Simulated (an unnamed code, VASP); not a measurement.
# Cross-check of Al2O3 (glassy Al2O3) between VASP and the unnamed code

Wanted: the spread between two codes on one cell, functional and k mesh. The cell is taken from a series of runs on this material, whose earlier steps may have relaxed, scaled, displaced or heated it; both programs get it as it stands.

Method: plane waves, with VASP 6.6.1 beside it; PBE, in the unnamed code.

## 1. The structure

The cell holds 200 atoms: 80 Al and 120 O. Cell: a = 13.046 Å, b = 13.046 Å, c = 13.046 Å, α = 90.0°, β = 90.0°, γ = 90.0°. As first built, before any earlier steps moved the atoms or strained the cell (in the runner's words): 200 atoms (80 Al, 120 O) placed at random at 3.05 g/cm^3, melted at 4500 K for 20 ps at fixed volume with the Morse and Coulomb pair potential with partial charges (Pedone, Malavasi, Menziani, Cormack and Segre, J. Phys. Chem. B 110, 11780 (2006)). Quenched from 4500 K to 300 K at 20 K/ps and fixed volume, held 5 ps. The density is a measured one.

## 2. VASP: single point, PBE

With cell and atoms fixed, the geometry can't cause a difference; cores, projectors, grids and the points listed under the comparison can.

Lines of VASP's logs that name or quote its potential files are left out.

Contents of INCAR:

```
SYSTEM = Al2O3
PREC = Accurate
ENCUT = 600
EDIFF = 1E-06
NELM = 120
ISMEAR = 0
SIGMA = 0.05
LREAL = Auto
ALGO = Normal
GGA = PE
NBANDS = 620
LORBIT = 11
LWAVE = .FALSE.
LCHARG = .FALSE.
ISIF = 2
LASPH = .TRUE.
GGA_COMPAT = .FALSE.
EFERMI = MIDGAP
```

Contents of POSCAR:

```
Al2O3
1.0
   13.0461000000      0.0000000000      0.0000000000
    0.0000000000     13.0461000000      0.0000000000
    0.0000000000      0.0000000000     13.0461000000
Al O
80 120
Direct
    0.1319800000      0.6480400000      0.4950100000
    0.3897700000      0.0541100000      0.3031600000
    0.7640800000      0.1570100000      0.7442900000
    0.4504900000      0.5727200000      0.7177600000
    0.9259500000      0.5995200000      0.4379600000
    0.0908800000      0.2386300000      0.3817800000
    0.3889300000      0.8925800000      0.4980800000
    0.9414400000      0.8594800000      0.7296100000
    0.2389300000      0.1348000000      0.9633000000
    0.2239900000      0.4488500000      0.4135300000
    0.6297500000      0.7834900000      0.1897800000
    0.5320100000      0.7579700000      0.5456200000
    0.2672200000      0.4342200000      0.6491400000
    0.9452600000      0.2014400000      0.9879500000
    0.4573500000      0.8933500000      0.1283200000
    0.8763400000      0.1015600000      0.1770700000
    0.6779400000      0.5405300000      0.7737600000
    0.5008200000      0.6178200000      0.1077000000
    0.8072800000      0.3727500000      0.8711100000
    0.3448700000      0.2964900000      0.2384100000
    0.8271400000      0.4969500000      0.2510900000
    0.4835500000      0.6933200000      0.3185600000
    0.8570200000      0.7174400000      0.2314600000
    0.4832500000      0.1844600000      0.5821100000
    0.0912000000      0.6252300000      0.7251000000
    0.8509000000      0.5727600000      0.0369400000
    0.7449200000      0.7573500000      0.6443900000
    0.1620200000      0.8770100000      0.4397600000
    0.8457000000      0.5346800000      0.6627100000
    0.2379900000      0.6690800000      0.3091200000
[... 164 atom lines left out ...]
    0.4495300000      0.2989300000      0.1389900000
    0.6611200000      0.3652500000      0.8858800000
    0.6377000000      0.5855000000      0.8942700000
    0.3998500000      0.4798900000      0.6214500000
    0.8440000000      0.2611000000      0.7862300000
    0.0887300000      0.0561400000      0.4602000000
```

Contents of KPOINTS:

```
Automatic mesh
0
Gamma
1 1 1
0 0 0
```

PAW data sets: Al and O (PBE family, release 64).

Started as:

```sh
$ export OMP_NUM_THREADS=3
$ mpirun -np 1 vasp_gam
```

Numbers of over 12 decimals in the logs are rounded to 6 here.

The log of the run:

```text
[banner, memory and clock lines left out]
running    1 mpi-ranks, on    1 nodes
[...]
Offloading initialized ...    1 GPUs detected
[...]
LDA part: xc-table for (Slater+PW92), standard interpolation
 POSCAR, INCAR and KPOINTS ok, starting setup
[...]
entering main loop
       N       E                     dE             d eps       ncg     rms          rms(c)
DAV:   1     0.879967660715E+04    0.87997E+04   -0.60752E+05  1256   0.171E+03
DAV:   2    -0.875034541760E+03   -0.96747E+04   -0.93121E+04  1548   0.380E+02
DAV:   3    -0.166466428803E+04   -0.78963E+03   -0.78355E+03  1464   0.112E+02
DAV:   4    -0.167968361780E+04   -0.15019E+02   -0.14957E+02  1448   0.170E+01
[...]
DAV:  17    -0.146854873101E+04    0.20277E-05   -0.59536E-05  1448   0.128E-02    0.104E-02
DAV:  18    -0.146854873037E+04    0.64920E-06   -0.12794E-05  1456   0.690E-03    0.625E-03
DAV:  19    -0.146854873024E+04    0.12428E-06   -0.57060E-06  1456   0.481E-03
   1 F= -.14685487E+04 E0= -.14685487E+04  d E =0.000000E+00
```

Parts of OUTCAR (step 2):

```text
  FREE ENERGIE OF THE ION-ELECTRON SYSTEM (eV)
  ---------------------------------------------------
  free  energy   TOTEN  =     -1468.5487302412 eV

  energy  without entropy=    -1468.5487302412  energy(sigma->0) =    -1468.54873024
```

The run ends at a pressure of 0.04 GPa, with forces up to 0.059 eV/Å.

## 3. The unnamed code: single point, PBE

The unnamed code runs on its PAW soft_1 files.

The same cell, functional, mesh and smearing now go to the unnamed code, which takes its cutoff from its data sets.

Contents of input.yaml:

```yaml
crystal:
  lattice:
    - [13.0461, 0.0, 0.0]
    - [0.0, 13.0461, 0.0]
    - [0.0, 0.0, 13.0461]
  atoms:
    - { symbol: Al, position: [0.13198, 0.64804, 0.49501] }
    - { symbol: Al, position: [0.38977, 0.05411, 0.30316] }
    - { symbol: Al, position: [0.76408, 0.15701, 0.74429] }
    - { symbol: Al, position: [0.45049, 0.57272, 0.71776] }
    - { symbol: Al, position: [0.92595, 0.59952, 0.43796] }
    - { symbol: Al, position: [0.09088, 0.23863, 0.38178] }
    - { symbol: Al, position: [0.38893, 0.89258, 0.49808] }
    - { symbol: Al, position: [0.94144, 0.85948, 0.72961] }
    - { symbol: Al, position: [0.23893, 0.1348, 0.9633] }
    - { symbol: Al, position: [0.22399, 0.44885, 0.41353] }
    - { symbol: Al, position: [0.62975, 0.78349, 0.18978] }
    - { symbol: Al, position: [0.53201, 0.75797, 0.54562] }
    - { symbol: Al, position: [0.26722, 0.43422, 0.64914] }
    - { symbol: Al, position: [0.94526, 0.20144, 0.98795] }
    - { symbol: Al, position: [0.45735, 0.89335, 0.12832] }
    - { symbol: Al, position: [0.87634, 0.10156, 0.17707] }
    - { symbol: Al, position: [0.67794, 0.54053, 0.77376] }
    - { symbol: Al, position: [0.50082, 0.61782, 0.1077] }
    - { symbol: Al, position: [0.80728, 0.37275, 0.87111] }
    - { symbol: Al, position: [0.34487, 0.29649, 0.23841] }
    - { symbol: Al, position: [0.82714, 0.49695, 0.25109] }
    - { symbol: Al, position: [0.48355, 0.69332, 0.31856] }
    - { symbol: Al, position: [0.85702, 0.71744, 0.23146] }
    - { symbol: Al, position: [0.48325, 0.18446, 0.58211] }
    - { symbol: Al, position: [0.0912, 0.62523, 0.7251] }
    - { symbol: Al, position: [0.8509, 0.57276, 0.03694] }
    - { symbol: Al, position: [0.74492, 0.75735, 0.64439] }
    - { symbol: Al, position: [0.16202, 0.87701, 0.43976] }
    - { symbol: Al, position: [0.8457, 0.53468, 0.66271] }
    - { symbol: Al, position: [0.23799, 0.66908, 0.30912] }
[... 164 atom lines left out ...]
    - { symbol: O, position: [0.44953, 0.29893, 0.13899] }
    - { symbol: O, position: [0.66112, 0.36525, 0.88588] }
    - { symbol: O, position: [0.6377, 0.5855, 0.89427] }
    - { symbol: O, position: [0.39985, 0.47989, 0.62145] }
    - { symbol: O, position: [0.844, 0.2611, 0.78623] }
    - { symbol: O, position: [0.08873, 0.05614, 0.4602] }
kpoints:
  mp_grid: { grid: [1, 1, 1] }
hamiltonian:
  xc: pbe
  pseudopotentials: { kind: paw, paw: { folder: soft_1 } }
scf:
  occupations: { method: gaussian, width: 0.05 }
output:
  forces: true
  stress: true
  populations: true
  dos:
    method: { smearing: { sigma: 0.15 } }
    de: 0.1
    projected: { site_lists: { Al: [Al], O: [O] } }
  eigenvalues: true
  write_density: true
  write_potential: true
  volumetric_format: npy
  elf: true
```

Started as:

```sh
$ dft run input.yaml --threads 8 --pin off --max-ram 15872MiB --backend cpu --events-out ev --progress --plain --runs-dir out
```

The log of the run:

```text
Engine: dft, x86_64-unknown-linux-gnu
Pseudopotentials: kind: paw
Pseudopotential: Al, paw, valence charge 3, recommended cutoff 420 eV (normal), soft_1/Al.paw
Pseudopotential: O, paw, valence charge 6, recommended cutoff 420 eV (normal), soft_1/O.paw
Functional definition: PBE
  parameter kappa = 0.804
  parameter beta = 0.066725
  exchange = pbe_x(kappa = kappa, mu = beta*pi^2/3)
  correlation = pbe_c(beta = beta)
Crystal: 200 atoms, lattice volume = 2220.456 Å³
Basis set: ecut = 420 eV, 43507 PW (Γ), exchange–correlation on 180×180×180 points (8 copies of the dense FFT grid, shifted against one another)
Bands: 680, of which v1, the nominal top of the filled ones, is band 480 counted from 1 (479 counted from 0)
Symmetry: 1 space group operations
Space group: P1 (ITA 1), of the structure as read, at distance tolerance 1.3e-4 Å
k-points: 1
Non-local potential: Al, projectors of the file, l = 0: 2, l = 1: 2, l = 2: 1
Non-local potential: O, projectors of the file, l = 0: 2, l = 1: 2, l = 2: 1
PAW form: soft (Blöchl's): semilocal exchange-correlation on the pseudo side does not see the compensation charge
PAW one-centre angular grid: Al, 110 points (default); XC on 64 Gauss nodes
PAW one-centre angular grid: O, 110 points (default); XC on 64 Gauss nodes
Initial density: superposition of atomic densities (chi_scale 0.1, normalization cell, long waves kept (reshape's long-wave potential 0.08 eV rms))
Initial wavefunctions: pseudopotential atomic-orbital guess
Functional: x = pbe(κ = 0.804, μ = 0.219515), c = pbe(β = 0.066725)
SCF iter   1: F=—  HF=-111466.933529 eV  |F-HF|=—  |Δ(HF+E_count)|=         —  Δρ=1.28e-1  dr2=3.75e2  ethr=3.10e-3  ⟨swp⟩=6.0  Hψ=2916  notcnv=0  defer=46
preconditioner: auto → Resta (q_TF=auto, 2.372 Å⁻¹)  ε∞=3.1  [insulator: Δε(μ)=5.255 eV  Ē_g=16.770 eV  σ=0.050 eV  W_gap=1.00  n_scr=484 (ndim 8)  ℏωp=24.4 eV  f_vac=0.002  D(μ)=0.00/eV (n_scr^D=0)  ε∞_Penn≈3.1]
SCF iter   2: F=—  HF=-111375.904633 eV  |F-HF|=—  |Δ(HF+E_count)|=    9.10e1  Δρ=4.35e-2  dr2=4.85e1  ethr=3.10e-3  ⟨swp⟩=3.0  Hψ=1275  notcnv=0  defer=193
SCF iter   3: F=—  HF=-111365.110067 eV  |F-HF|=—  |Δ(HF+E_count)|=    1.08e1  Δρ=1.54e-2  dr2=4.47e0  ethr=3.10e-3  ⟨swp⟩=2.0  Hψ=854  notcnv=0  defer=193
SCF iter   4: F=—  HF=-111365.132533 eV  |F-HF|=—  |Δ(HF+E_count)|=   2.25e-2  Δρ=1.65e-3  dr2=7.69e-2  ethr=4.66e-4  ⟨swp⟩=3.0  Hψ=1267  notcnv=0  defer=193
SCF iter   5: F=—  HF=-111365.217865 eV  |F-HF|=—  |Δ(HF+E_count)|=   8.53e-2  Δρ=7.76e-4  dr2=1.14e-2  ethr=8.01e-6  ⟨swp⟩=2.0  Hψ=881  notcnv=0  defer=193
SCF iter   6: F=—  HF=-111365.223173 eV  |F-HF|=—  |Δ(HF+E_count)|=   5.31e-3  Δρ=1.70e-4  dr2=8.44e-4  ethr=1.19e-6  ⟨swp⟩=2.0  Hψ=874  notcnv=0  defer=193
SCF iter   7: F=—  HF=-111365.223999 eV  |F-HF|=—  |Δ(HF+E_count)|=   8.27e-4  Δρ=5.29e-5  dr2=6.10e-5  ethr=8.79e-8  ⟨swp⟩=2.0  Hψ=874  notcnv=0  defer=193
SCF iter   8: F=—  HF=-111365.223951 eV  |F-HF|=—  |Δ(HF+E_count)|=   4.89e-5  Δρ=2.29e-5  dr2=1.04e-5  ethr=6.35e-9  ⟨swp⟩=2.0  Hψ=1160  notcnv=0  defer=193
SCF iter   9: F=—  HF=-111365.223953 eV  |F-HF|=—  |Δ(HF+E_count)|=   2.30e-6  Δρ=5.65e-6  dr2=9.56e-7  ethr=1.08e-9  ⟨swp⟩=2.0  Hψ=962  notcnv=0  defer=193
SCF iter  10: F=-111365.223953 eV  HF=-111365.223953 eV  |F-HF|=4.55e-8  |Δ(HF+E_count)|=   2.39e-7  Δρ=1.92e-6  dr2=8.70e-8  ethr=1.04e-11  ⟨swp⟩=20.0  Hψ=6157  notcnv=0
SCF 1 converged in 10 iterations: F = -111365.223953 eV  dr2 = 8.70e-8
  greatest PAW one-centre occupation: 0.862 electrons in one spin orbital (limit 2), on the O atom at site 131 (counted from 0), in its partial waves of l = 0
SCF converged after 10 iterations
Free energy (F): -111365.223953 eV
Harris-Foulkes:  -111365.223953 eV  (|F-HF|=4.55e-8)
Internal energy: -111365.223953 eV  (E = F + TS)
E sigma→0 (E₀):  -111365.223953 eV
Fermi energy:    7.009228 eV
--- Per-component energies (eV) ---
  E_band       = -1591.355132
  E_kinetic    = 22554.343286
  E_local      = -51150.229204  (includes V_loc(G=0)·N_el)
  E_nonlocal   = 7052.356866
  E_hartree    = 19498.811351
  E_xc         = -11742.987849
  E_vxc        = -13475.248315  (∫ρ·V_xc dr)
  E_paw        = -57154.930574  (= ΣΔE_a)
  E_vpaw       = -5570.302084  (= ΣTr[D̂ρ^β])
  E_aug_tail   = 0.094167  (compensation charges beyond the density's cutoff)
  E_ewald      = -40422.681997
  E_smearing   = -0.000000  (= −TS)
  E_closure    = 0.000000  (closes the sum)
  Σ components = -111365.223953   (vs F -111365.223953, Δ=0.00e0)
--- Forces (eV/Å), atoms counted from 1 ---
  atom   1  Al     0.03472310    -0.01580685    -0.00099690
  atom   2  Al    -0.00417405     0.00912188     0.00309007
  atom   3  Al     0.00682500    -0.00150714    -0.00775383
  atom   4  Al    -0.01241261     0.01458397    -0.01243665
  atom   5  Al    -0.00604742    -0.00591151    -0.01497617
  atom   6  Al     0.01249887     0.00763512     0.00094967
[...]
--- Löwdin populations: 200 sites ---
  site symbol       q [e]
     0     Al      1.6829
     1     Al      1.6603
     2     Al      1.6457
     3     Al      1.6365
     4     Al      1.6889
     5     Al      1.6240
     6     Al      1.6815
     7     Al      1.6407
     8     Al      1.6317
     9     Al      1.6809
    10     Al      1.6813
    11     Al      1.6377
    12     Al      1.6255
    13     Al      1.6953
    14     Al      1.6746
    15     Al      1.6701
    16     Al      1.6278
    17     Al      1.6343
    18     Al      1.6588
    19     Al      1.6349
    20     Al      1.6378
    21     Al      1.7260
    22     Al      1.6557
    23     Al      1.6826
[...]
192      O      6.8317
   193      O      6.8331
   194      O      6.8317
   195      O      6.8198
   196      O      6.8294
   197      O      6.8030
   198      O      6.8266
   199      O      6.8178
  spilling = 0.008174 (of n_electrons = 960.000000)
```

Elapsed: 28 s, on 8 threads of Intel Xeon at 2.60GHz (Ice Lake), shared host; peak memory 3.8 GiB.

In the SCF lines HF is the Harris–Foulkes energy and dr2 the Hartree energy of the density residual, in eV; the loop may stop once dr2 is under the threshold and the program's other checks hold. Hψ counts applications of the Hamiltonian.

## 4. Side by side

Known differences besides the potentials themselves: the cutoff is 420 eV in the unnamed code and 600 eV in VASP (PREC = Accurate, projectors in real space). Total energies have different zeros and are not compared.

Both answers:

```tsv
quantity	unnamed code	VASP	difference
pressure (GPa)	0.35	0.04	+0.31
gap on the k mesh (eV)	3.082	3.065	+0.017
```

The largest component of a force difference here is 30 meV/Å. A gap on the mesh is an upper bound, since the band edges may lie between its points.

## 5. Outcome

| Property | Result |
| --- | --- |
| difference in gap on the k mesh (single point, PBE) | 0.017 eV |
| r.m.s. force difference (single point, PBE) | 7.0 meV/Å |

In words: The r.m.s. force difference is 7.0 meV/Å (single point, PBE), within the 12 meV/Å picked in this series as the mark of a large difference. Such differences can come from data sets, numerical settings and the points named under the comparisons, not from the functional's error against experiment.

[Lines on the potential files, build, host, timing and source positions are cut from VASP's logs without a mark.]

[Logs are printed without paths, hosts, clocks, repeated set-up lines and the standing remarks that a program may print on its own settings, such as how far it seeks lower states.]

[Hosts, paths, dates, database ids (printed as entryN), source tags and the programs' standing remarks are cut or masked in the printed files.]

[VASP runs that did not converge can be left out without a line of their own.]
